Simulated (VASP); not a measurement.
# LiZn (Fd-3m) in VASP: a series of runs

Runs on LiZn. Level: PBEsol. Tasks: single point.

Everything below comes from runs of VASP 6.6.1. Logs are shortened: lines on timing, memory, paths and dates and some standing lists are left out, and cuts for length are marked.

### 1 The cell of the first run

Symmetry: Fd-3m, No. 227, cubic system. The conventional cell has a = 5.931 Å, b = 5.931 Å, c = 5.931 Å, α = 90.00°, β = 90.00°, γ = 90.00°. Within 3.4 Å of Li (site symmetry -43m) lie 10 Zn at 2.57 to 2.97 Å and 4 Li at 2.57 Å. Within 3.4 Å of Zn (site symmetry -43m) lie 4 Zn at 2.57 Å and 10 Li at 2.57 to 2.97 Å.

### 2 Single point, PBEsol (13.04 Å³/atom)

INCAR

```
PREC = Accurate ; ENCUT = 520
EDIFF = 1E-6 ; ISMEAR = 0
SIGMA = 0.1 ; LREAL = F
LASPH = T ; NELM = 100
ALGO = Normal ; ISIF = 2
LWAVE = F ; LCHARG = F
GGA = PS ; NBANDS = 23
```

KPOINTS

```
regular mesh
0
Gamma
  12 12 12
```

POSCAR

```
LiZn
1.0
    0.0000000000      2.9655166261      2.9655166261
    2.9655166261      0.0000000000      2.9655166261
    2.9655166261      2.9655166261      0.0000000000
Li Zn
2 2
Direct
    0.0000000000      0.0000000000      0.0000000000
    0.2500000000      0.2500000000      0.2500000000
    0.5000000000      0.5000000000      0.5000000000
    0.7500000000      0.7500000000      0.7500000000
```

Potentials or basis: VASP PAW PBE potentials, release 64 (Li_sv, Zn).

Started as:

```console
cat potpaw_PBE.64/Li_sv/POTCAR potpaw_PBE.64/Zn/POTCAR > POTCAR
mpirun -np 1 vasp_std > vasp.out
```

OUTCAR:

```text
PREC = Accurate
   ENCUT = 520
   EDIFF = 1E-6
   ISMEAR = 0
   LREAL = F
   LASPH = T
   NELM = 100
   ISIF = 2
   GGA = PS

 ion  position               nearest neighbor table
   1  0.000  0.000  0.000-   4 2.57   4 2.57   4 2.57   2 2.57   4 2.57   2 2.57   2 2.57   2 2.57

   2  0.250  0.250  0.250-   1 2.57   1 2.57   1 2.57   1 2.57   3 2.57   3 2.57   3 2.57   3 2.57

   3  0.500  0.500  0.500-   2 2.57   2 2.57   2 2.57   2 2.57   4 2.57   4 2.57   4 2.57   4 2.57

   4  0.750  0.750  0.750-   3 2.57   3 2.57   3 2.57   1 2.57   3 2.57   1 2.57   1 2.57   1 2.57

  LATTYP: Found a face centered cubic cell.
 ALAT       =     5.9310332522

  Lattice vectors:

 A1 = (   0.0000000000,   2.9655166261,   2.9655166261)
 A2 = (   2.9655166261,   0.0000000000,   2.9655166261)
 A3 = (   2.9655166261,   2.9655166261,   0.0000000000)

Analysis of symmetry for initial positions (statically):
=====================================================================
 Subroutine PRICEL returns:
 Original cell was already a primitive cell.

 Routine SETGRP: Setting up the symmetry group for a
 face centered cubic supercell.

 Subroutine GETGRP returns: Found 48 space group operations
 (whereof 24 operations were pure point group operations)
 out of a pool of 48 trial point group operations.

The static configuration has the point symmetry T_d .
 The point group associated with its full space group is O_h .

Analysis of symmetry for dynamics (positions and initial velocities):
=====================================================================
 Subroutine PRICEL returns:
 Original cell was already a primitive cell.

 Routine SETGRP: Setting up the symmetry group for a
 face centered cubic supercell.

 Subroutine GETGRP returns: Found 48 space group operations
 (whereof 24 operations were pure point group operations)
 out of a pool of 48 trial point group operations.

The dynamic configuration has the point symmetry T_d .
 The point group associated with its full space group is O_h .

 Subroutine INISYM returns: Found 48 space group operations
 (whereof 24 operations are pure point group operations),
 and found     1 'primitive' translations

----------------------------------------------------------------------------------------

                                     Primitive cell

  volume of cell :      52.1592

[... 91 lines left out ...]
   NELM   =    100;   NELMIN=  2; NELMDL= -5     # of ELM steps
   EDIFF  = 0.1E-05   stopping-criterion for ELM
   LREAL  =      F    real-space projection
   EDIFFG = 0.1E-04   stopping-criterion for IOM
   NSW    =      0    number of steps for IOM
   IBRION =     -1    ionic relax: 0-MD 1-quasi-New 2-CG
   NFREE  =      0    steps in history (QN), initial steepest desc. (CG)
   ISIF   =      2    stress and relaxation
   ISYM   =      2    0-nonsym 1-usesym 2-fastsym
   POTIM  = 0.5000    time-step for ionic-motion
   TEBEG  =    0.0;   TEEND  =   0.0 temperature during run
   PSTRESS=    0.0 pullay stress
   NELECT =      30.0000    total number of electrons
   NUPDOWN=      -1.0000    fix difference up-down
   EMIN   =  10.00;   EMAX   =-10.00  energy-range for DOS
   EFERMI =   0.00;   METHOD = LEGACY
   ISMEAR =     0;   SIGMA  =   0.10  broadening in eV -4-tet -1-fermi 0-gaus
   EFERMI_NEDOS =   21; number of points for ismear=-14 and -15
   IALGO  =     38    algorithm
   IMIX   =      4    mixing-type and parameters
     AMIX     =   0.40;   BMIX     =  1.00
     AMIX_MAG =   1.60;   BMIX_MAG =  1.00
  volume/ion in A,a.u.               =      13.04        88.00
  Fermi-wavevector in a.u.,A,eV,Ry     =   1.361460  2.572786 25.219396  1.853573
  Thomas-Fermi vector in A             =   2.488034
   LORBIT       =      0    0 simple, 1 ext, 2 COOP (PROOUT), +10 PAW based schemes
   GGA     = PS    functional components
   LHFCALC =     F    Hartree Fock is set to
   AEXX    =    0.0000 exact exchange contribution
   IVDW    =     0    specifies the selected vdW correction
   LEPSILON=     F    determine dielectric tensor
   LRPA    =     F    only Hartree local field effects (RPA)
 non-spin polarized calculation
 Gauss-broadening in eV      SIGMA  =   0.10
  energy-cutoff  :      520.00
  volume of cell :       52.16
 maximum number of plane-waves:      1424
   NGX = 15   NGY = 15   NGZ = 15

 number of electron      29.9999993 magnetization

 Free energy of the ion-electron system (eV)
  ---------------------------------------------------
  ext. energy  EPLUGINS =         0.00000000
  ---------------------------------------------------
  free energy    TOTEN  =        -7.86794296 eV

  energy without entropy =       -7.86050192  energy(sigma->0) =       -7.86422244

 E-fermi :   2.5803     XC(G=0): -10.4385

 val. band max:        2.5772880908   @ k =   0.5000   0.3333   0.1667
 cond. band min:       2.5840227619   @ k =  -0.1667   0.0833   0.0000
 fundamental gap:      0.0067346710
 Fermi energy:         2.5803349932

 k-point     1 :       0.0000    0.0000    0.0000
  band No.  band energies     occupation
      1     -42.5282      2.00000
      2     -42.4431      2.00000
      3      -5.5827      2.00000
      4      -4.9219      2.00000
      5      -4.9219      2.00000
      6      -4.9219      2.00000
[... 613 lines left out ...]
     22      12.1424      0.00000
     23      13.7085      0.00000

 [... further k-points ...]

------------------------ aborting loop because EDIFF is reached ----------------------------------------

  FORCE on cell =-STRESS in cart. coord.  units (eV):
  Direction    XX          YY          ZZ          XY          YZ          ZX
  --------------------------------------------------------------------------------------
  -------------------------------------------------------------------------------------
  Total        1.1164768      1.1164768      1.1164768     -0.0000000      0.0000000      0.0000000
  in kB       34.2948717     34.2948717     34.2948717     -0.0000000      0.0000000      0.0000000
  external PRESSURE =      34.2948717 kB  Pullay stress =       0.0000000 kB

 VOLUME and BASIS-vectors are now :
 -----------------------------------------------------------------------------
  energy-cutoff  :      520.00
  volume of cell :       52.16
      direct lattice vectors                 reciprocal lattice vectors
     0.000000000  2.965516626  2.965516626    -0.168604686  0.168604686  0.168604686
     2.965516626  0.000000000  2.965516626     0.168604686 -0.168604686  0.168604686
     2.965516626  2.965516626  0.000000000     0.168604686  0.168604686 -0.168604686

 POSITION                                       TOTAL-FORCE (eV/Angst)
 -----------------------------------------------------------------------------------
      0.00000      0.00000      0.00000        -0.000000      0.000000      0.000000
      1.48276      1.48276      1.48276         0.000000     -0.000000     -0.000000
      2.96552      2.96552      2.96552        -0.000000     -0.000000     -0.000000
      4.44827      4.44827      4.44827         0.000000      0.000000      0.000000
 -----------------------------------------------------------------------------------
    total drift:                                0.000000     -0.000000      0.000000

  FREE ENERGIE OF THE ION-ELECTRON SYSTEM (eV)
  ---------------------------------------------------
  free  energy   TOTEN  =        -7.8679429579 eV

  energy  without entropy=       -7.8605019154  energy(sigma->0) =       -7.86422244
```

OSZICAR:

```text
N       E                     dE             d eps       ncg     rms          rms(c)
DAV:   1     0.155896962927E+03    0.15590E+03   -0.13634E+04  3320   0.176E+03
DAV:   2     0.319127843173E+01   -0.15271E+03   -0.14655E+03  3361   0.333E+02
DAV:   3    -0.815993929508E+01   -0.11351E+02   -0.11169E+02  5397   0.819E+01
DAV:   4    -0.870985877457E+01   -0.54992E+00   -0.54618E+00  4228   0.133E+01
DAV:   5    -0.871458403449E+01   -0.47253E-02   -0.47248E-02  4306   0.157E+00    0.519E+00
DAV:   6    -0.794963200800E+01    0.76495E+00   -0.42069E+00  4117   0.364E+01    0.319E+00
DAV:   7    -0.788615901463E+01    0.63473E-01   -0.34324E-01  3921   0.890E+00    0.115E+00
DAV:   8    -0.786911636144E+01    0.17043E-01   -0.20893E-02  3599   0.130E+00    0.208E-01
DAV:   9    -0.786795628537E+01    0.11601E-02   -0.16288E-03  5171   0.577E-01    0.550E-02
DAV:  10    -0.786794834430E+01    0.79411E-05   -0.23479E-04  3720   0.112E-01    0.146E-02
DAV:  11    -0.786794341509E+01    0.49292E-05   -0.42250E-05  4778   0.942E-02    0.688E-03
DAV:  12    -0.786794295786E+01    0.45723E-06   -0.10440E-06  2954   0.676E-03
   1 F= -.78679430E+01 E0= -.78642224E+01  d E =-.744104E-02
```

stdout:

```text
POSCAR found type information on POSCAR LiZn
 POSCAR found :  2 types and       4 ions
 scaLAPACK will be used
 -----------------------------------------------------------------------------
|                                                                             |
|                                                                             |
|     You enforced a specific xc type in the INCAR file but a different       |
|     I HOPE YOU KNOW WHAT YOU ARE DOING!                                     |
|                                                                             |
 -----------------------------------------------------------------------------

 LDA part: xc-table for (Slater+PW92), standard interpolation
 POSCAR, INCAR and KPOINTS ok, starting setup
 FFT: planning ... GRIDC
 FFT: planning ... GRID_SOFT
 FFT: planning ... GRID
 WAVECAR not read
 entering main loop
```

It took 98 s on 1 thread of Intel Xeon 8259CL, shared host; peak memory 0.21 GiB.

Results:

- Free energy: -7.8679 eV
- Band gap on the k mesh: zero (bands 15 and 16 overlap by 5.36 eV)

Caveat: the cutoff is under 1.25 times the usual one of these potentials, so pressure, stress and relaxed cells hold a basis-set (Pulay) error; the PAW data sets were made with another functional, which shifts forces and pressure a little.

### 3 Single point, PBEsol (13.46 Å³/atom)

This run uses another cell than the first one, of 13.46 Å³/atom.

INCAR

```
SYSTEM = LiZn
ALGO = Normal
EDIFF = 1E-6
ENCUT = 520
GGA = PS
ISIF = 2
ISMEAR = 0
LASPH = .True.
LCHARG = .True.
LELF = .True.
LREAL = .False.
LVHAR = .True.
LWAVE = .False.
NBANDS = 23
NELM = 80
PREC = Accurate
SIGMA = 0.1
```

KPOINTS

```
k-points
0
Gamma
  12 12 12
  0 0 0
```

POSCAR

```
LiZn
1.0
    0.0000000000      2.9967348848      2.9967348848
    2.9967348848      0.0000000000      2.9967348848
    2.9967348848      2.9967348848      0.0000000000
Li Zn
2 2
Direct
    0.0000000000      0.0000000000      0.0000000000
    0.2500000000      0.2500000000      0.2500000000
    0.5000000000      0.5000000000      0.5000000000
    0.7500000000      0.7500000000      0.7500000000
```

Potentials or basis: VASP PAW PBE potentials, release 64 (Li_sv, Zn).

Started as:

```console
cat potpaw_PBE.64/Li_sv/POTCAR potpaw_PBE.64/Zn/POTCAR > POTCAR
mpirun -np 1 vasp_std > vasp.out
```

It took 1.9 min on 1 thread of Intel Xeon 8259CL, shared host; peak memory 0.21 GiB.

The run converged. Its results:

| Property | Result |
| --- | --- |
| Free energy | -7.8964 eV |
| Band gap on the k mesh | zero (bands 15 and 16 overlap by 5.25 eV) |

Levels at points of the mesh, in eV from the Fermi level:
| k point | band 13 | band 14 | band 15 | band 16 | band 17 | band 18 |
| --- | --- | --- | --- | --- | --- | --- |
| (0.00, 0.00, 0.00) | -6.73 | 3.65 | 3.65 | 3.65 | 3.76 | 3.76 |
| (0.50, 0.00, 0.00) | -5.58 | -3.92 | 1.85 | 1.85 | 3.26 | 3.26 |
| (0.50, 0.50, 0.00) | -4.22 | -4.22 | -1.10 | -1.10 | 3.03 | 3.03 |

Caveat: the cutoff is under 1.25 times the usual one of these potentials, so pressure, stress and relaxed cells hold a basis-set (Pulay) error; the PAW data sets were made with another functional, which shifts forces and pressure a little.

### 4 Single point, PBEsol

This run uses another cell than the first one, of 13.87 Å³/atom.

INCAR

```
ALGO = Normal
EDIFF = 1E-6
ENCUT = 520
GGA = PS
ISIF = 2
ISMEAR = 0
LASPH = T
LCHARG = F
LREAL = F
LWAVE = F
NBANDS = 23
NELM = 80
PREC = Accurate
SIGMA = 0.1
```

KPOINTS

```
k-points
0
Gamma
  12 12 12
```

POSCAR

```
LiZn
1.0
    0.0000000000      3.0273159243      3.0273159243
    3.0273159243      0.0000000000      3.0273159243
    3.0273159243      3.0273159243      0.0000000000
Li Zn
2 2
Direct
    0.0000000000      0.0000000000      0.0000000000
    0.2500000000      0.2500000000      0.2500000000
    0.5000000000      0.5000000000      0.5000000000
    0.7500000000      0.7500000000      0.7500000000
```

Potentials or basis: VASP PAW PBE potentials, release 64 (Li_sv, Zn).

Started as:

```console
cat potpaw_PBE.64/Li_sv/POTCAR potpaw_PBE.64/Zn/POTCAR > POTCAR
mpirun -np 1 vasp_std > vasp.out
```

OUTCAR:

```text
EDIFF = 1E-6
   ENCUT = 520
   GGA = PS
   ISIF = 2
   ISMEAR = 0
   LASPH = T
   LREAL = F
   NELM = 80
   PREC = Accurate

 ion  position               nearest neighbor table
   1  0.000  0.000  0.000-   4 2.62   4 2.62   4 2.62   4 2.62
   2  0.250  0.250  0.250-   3 2.62   3 2.62   3 2.62   3 2.62
   3  0.500  0.500  0.500-   2 2.62   2 2.62   2 2.62   2 2.62   4 2.62   4 2.62   4 2.62   4 2.62

   4  0.750  0.750  0.750-   3 2.62   3 2.62   3 2.62   1 2.62   3 2.62   1 2.62   1 2.62   1 2.62

  LATTYP: Found a face centered cubic cell.
 ALAT       =     6.0546318486

  Lattice vectors:

 A1 = (   0.0000000000,   3.0273159243,   3.0273159243)
 A2 = (   3.0273159243,   0.0000000000,   3.0273159243)
 A3 = (   3.0273159243,   3.0273159243,   0.0000000000)

Analysis of symmetry for initial positions (statically):
=====================================================================
 Subroutine PRICEL returns:
 Original cell was already a primitive cell.

 Routine SETGRP: Setting up the symmetry group for a
 face centered cubic supercell.

 Subroutine GETGRP returns: Found 48 space group operations
 (whereof 24 operations were pure point group operations)
 out of a pool of 48 trial point group operations.

The static configuration has the point symmetry T_d .
 The point group associated with its full space group is O_h .

Analysis of symmetry for dynamics (positions and initial velocities):
=====================================================================
 Subroutine PRICEL returns:
 Original cell was already a primitive cell.

 Routine SETGRP: Setting up the symmetry group for a
 face centered cubic supercell.

 Subroutine GETGRP returns: Found 48 space group operations
 (whereof 24 operations were pure point group operations)
[... 121 lines left out ...]
   EFERMI =   0.00;   METHOD = LEGACY
   ISMEAR =     0;   SIGMA  =   0.10  broadening in eV -4-tet -1-fermi 0-gaus
   EFERMI_NEDOS =   21; number of points for ismear=-14 and -15
   IALGO  =     38    algorithm
   IMIX   =      4    mixing-type and parameters
     AMIX     =   0.40;   BMIX     =  1.00
     AMIX_MAG =   1.60;   BMIX_MAG =  1.00
  volume/ion in A,a.u.               =      13.87        93.61
  Fermi-wavevector in a.u.,A,eV,Ry     =   1.333667  2.520266 24.200254  1.778668
  Thomas-Fermi vector in A             =   2.462508
   LORBIT       =      0    0 simple, 1 ext, 2 COOP (PROOUT), +10 PAW based schemes
   GGA     = PS    functional components
   LHFCALC =     F    Hartree Fock is set to
   AEXX    =    0.0000 exact exchange contribution
   IVDW    =     0    specifies the selected vdW correction
   LEPSILON=     F    determine dielectric tensor
   LRPA    =     F    only Hartree local field effects (RPA)
 non-spin polarized calculation
 Gauss-broadening in eV      SIGMA  =   0.10
  energy-cutoff  :      520.00
  volume of cell :       55.49
 maximum number of plane-waves:      1524
   NGX = 15   NGY = 15   NGZ = 15

 number of electron      30.0000020 magnetization

 Free energy of the ion-electron system (eV)
  ---------------------------------------------------
  ext. energy  EPLUGINS =         0.00000000
  ---------------------------------------------------
  free energy    TOTEN  =        -7.90690817 eV

  energy without entropy =       -7.89946714  energy(sigma->0) =       -7.90318766

 E-fermi :   2.2612     XC(G=0): -10.1671

 val. band max:        2.2377931901   @ k =  -0.1667   0.1667   0.0000
 cond. band min:       2.2623587356   @ k =   0.5000   0.3333   0.1667
 fundamental gap:      0.0245655455
 Fermi energy:         2.2611836053

 k-point     1 :       0.0000    0.0000    0.0000
  band No.  band energies     occupation
      1     -42.9362      2.00000
      2     -42.8675      2.00000
      3      -5.6295      2.00000
      4      -5.1142      2.00000
      5      -5.1142      2.00000
      6      -5.1142      2.00000
[... 613 lines left out ...]
     22      11.3930      0.00000
     23      12.8667      0.00000

 [... further k-points ...]

------------------------ aborting loop because EDIFF is reached ----------------------------------------

  FORCE on cell =-STRESS in cart. coord.  units (eV):
  Direction    XX          YY          ZZ          XY          YZ          ZX
  --------------------------------------------------------------------------------------
  -------------------------------------------------------------------------------------
  Total        0.0126129      0.0126129      0.0126129      0.0000000      0.0000000     -0.0000000
  in kB        0.3641860      0.3641860      0.3641860      0.0000000      0.0000000     -0.0000000
  external PRESSURE =       0.3641860 kB  Pullay stress =       0.0000000 kB

 VOLUME and BASIS-vectors are now :
 -----------------------------------------------------------------------------
  energy-cutoff  :      520.00
  volume of cell :       55.49
      direct lattice vectors                 reciprocal lattice vectors
     0.000000000  3.027315924  3.027315924    -0.165162808  0.165162808  0.165162808
     3.027315924  0.000000000  3.027315924     0.165162808 -0.165162808  0.165162808
     3.027315924  3.027315924  0.000000000     0.165162808  0.165162808 -0.165162808

 POSITION                                       TOTAL-FORCE (eV/Angst)
 -----------------------------------------------------------------------------------
      0.00000      0.00000      0.00000        -0.000000     -0.000000     -0.000000
      1.51366      1.51366      1.51366         0.000000      0.000000      0.000000
      3.02732      3.02732      3.02732        -0.000000     -0.000000      0.000000
      4.54097      4.54097      4.54097         0.000000     -0.000000     -0.000000
 -----------------------------------------------------------------------------------
    total drift:                                0.000000     -0.000000      0.000000

  FREE ENERGIE OF THE ION-ELECTRON SYSTEM (eV)
  ---------------------------------------------------
  free  energy   TOTEN  =        -7.9069081726 eV

  energy  without entropy=       -7.8994671412  energy(sigma->0) =       -7.90318766
```

Wall time 98 s (1 thread of Intel Xeon 8259CL, shared host); peak memory 0.22 GiB.

Results:

* Free energy: -7.9069 eV
* Band gap on the k mesh: zero (bands 15 and 16 overlap by 5.14 eV)

Levels at points of the mesh, in eV from the Fermi level:
```
           k point  band 13  band 14  band 15  band 16  band 17  band 18
(0.00, 0.00, 0.00)    -6.71     3.57     3.57     3.57     3.69     3.69
(0.50, 0.00, 0.00)    -5.53    -3.85     1.82     1.82     3.21     3.21
(0.50, 0.50, 0.00)    -4.18    -4.18    -1.05    -1.05     2.90     2.90
```

Caveat: the cutoff is under 1.25 times the usual one of these potentials, so pressure, stress and relaxed cells hold a basis-set (Pulay) error; the PAW data sets were made with another functional, which shifts forces and pressure a little.

(Part 1 of 2 ends here.)
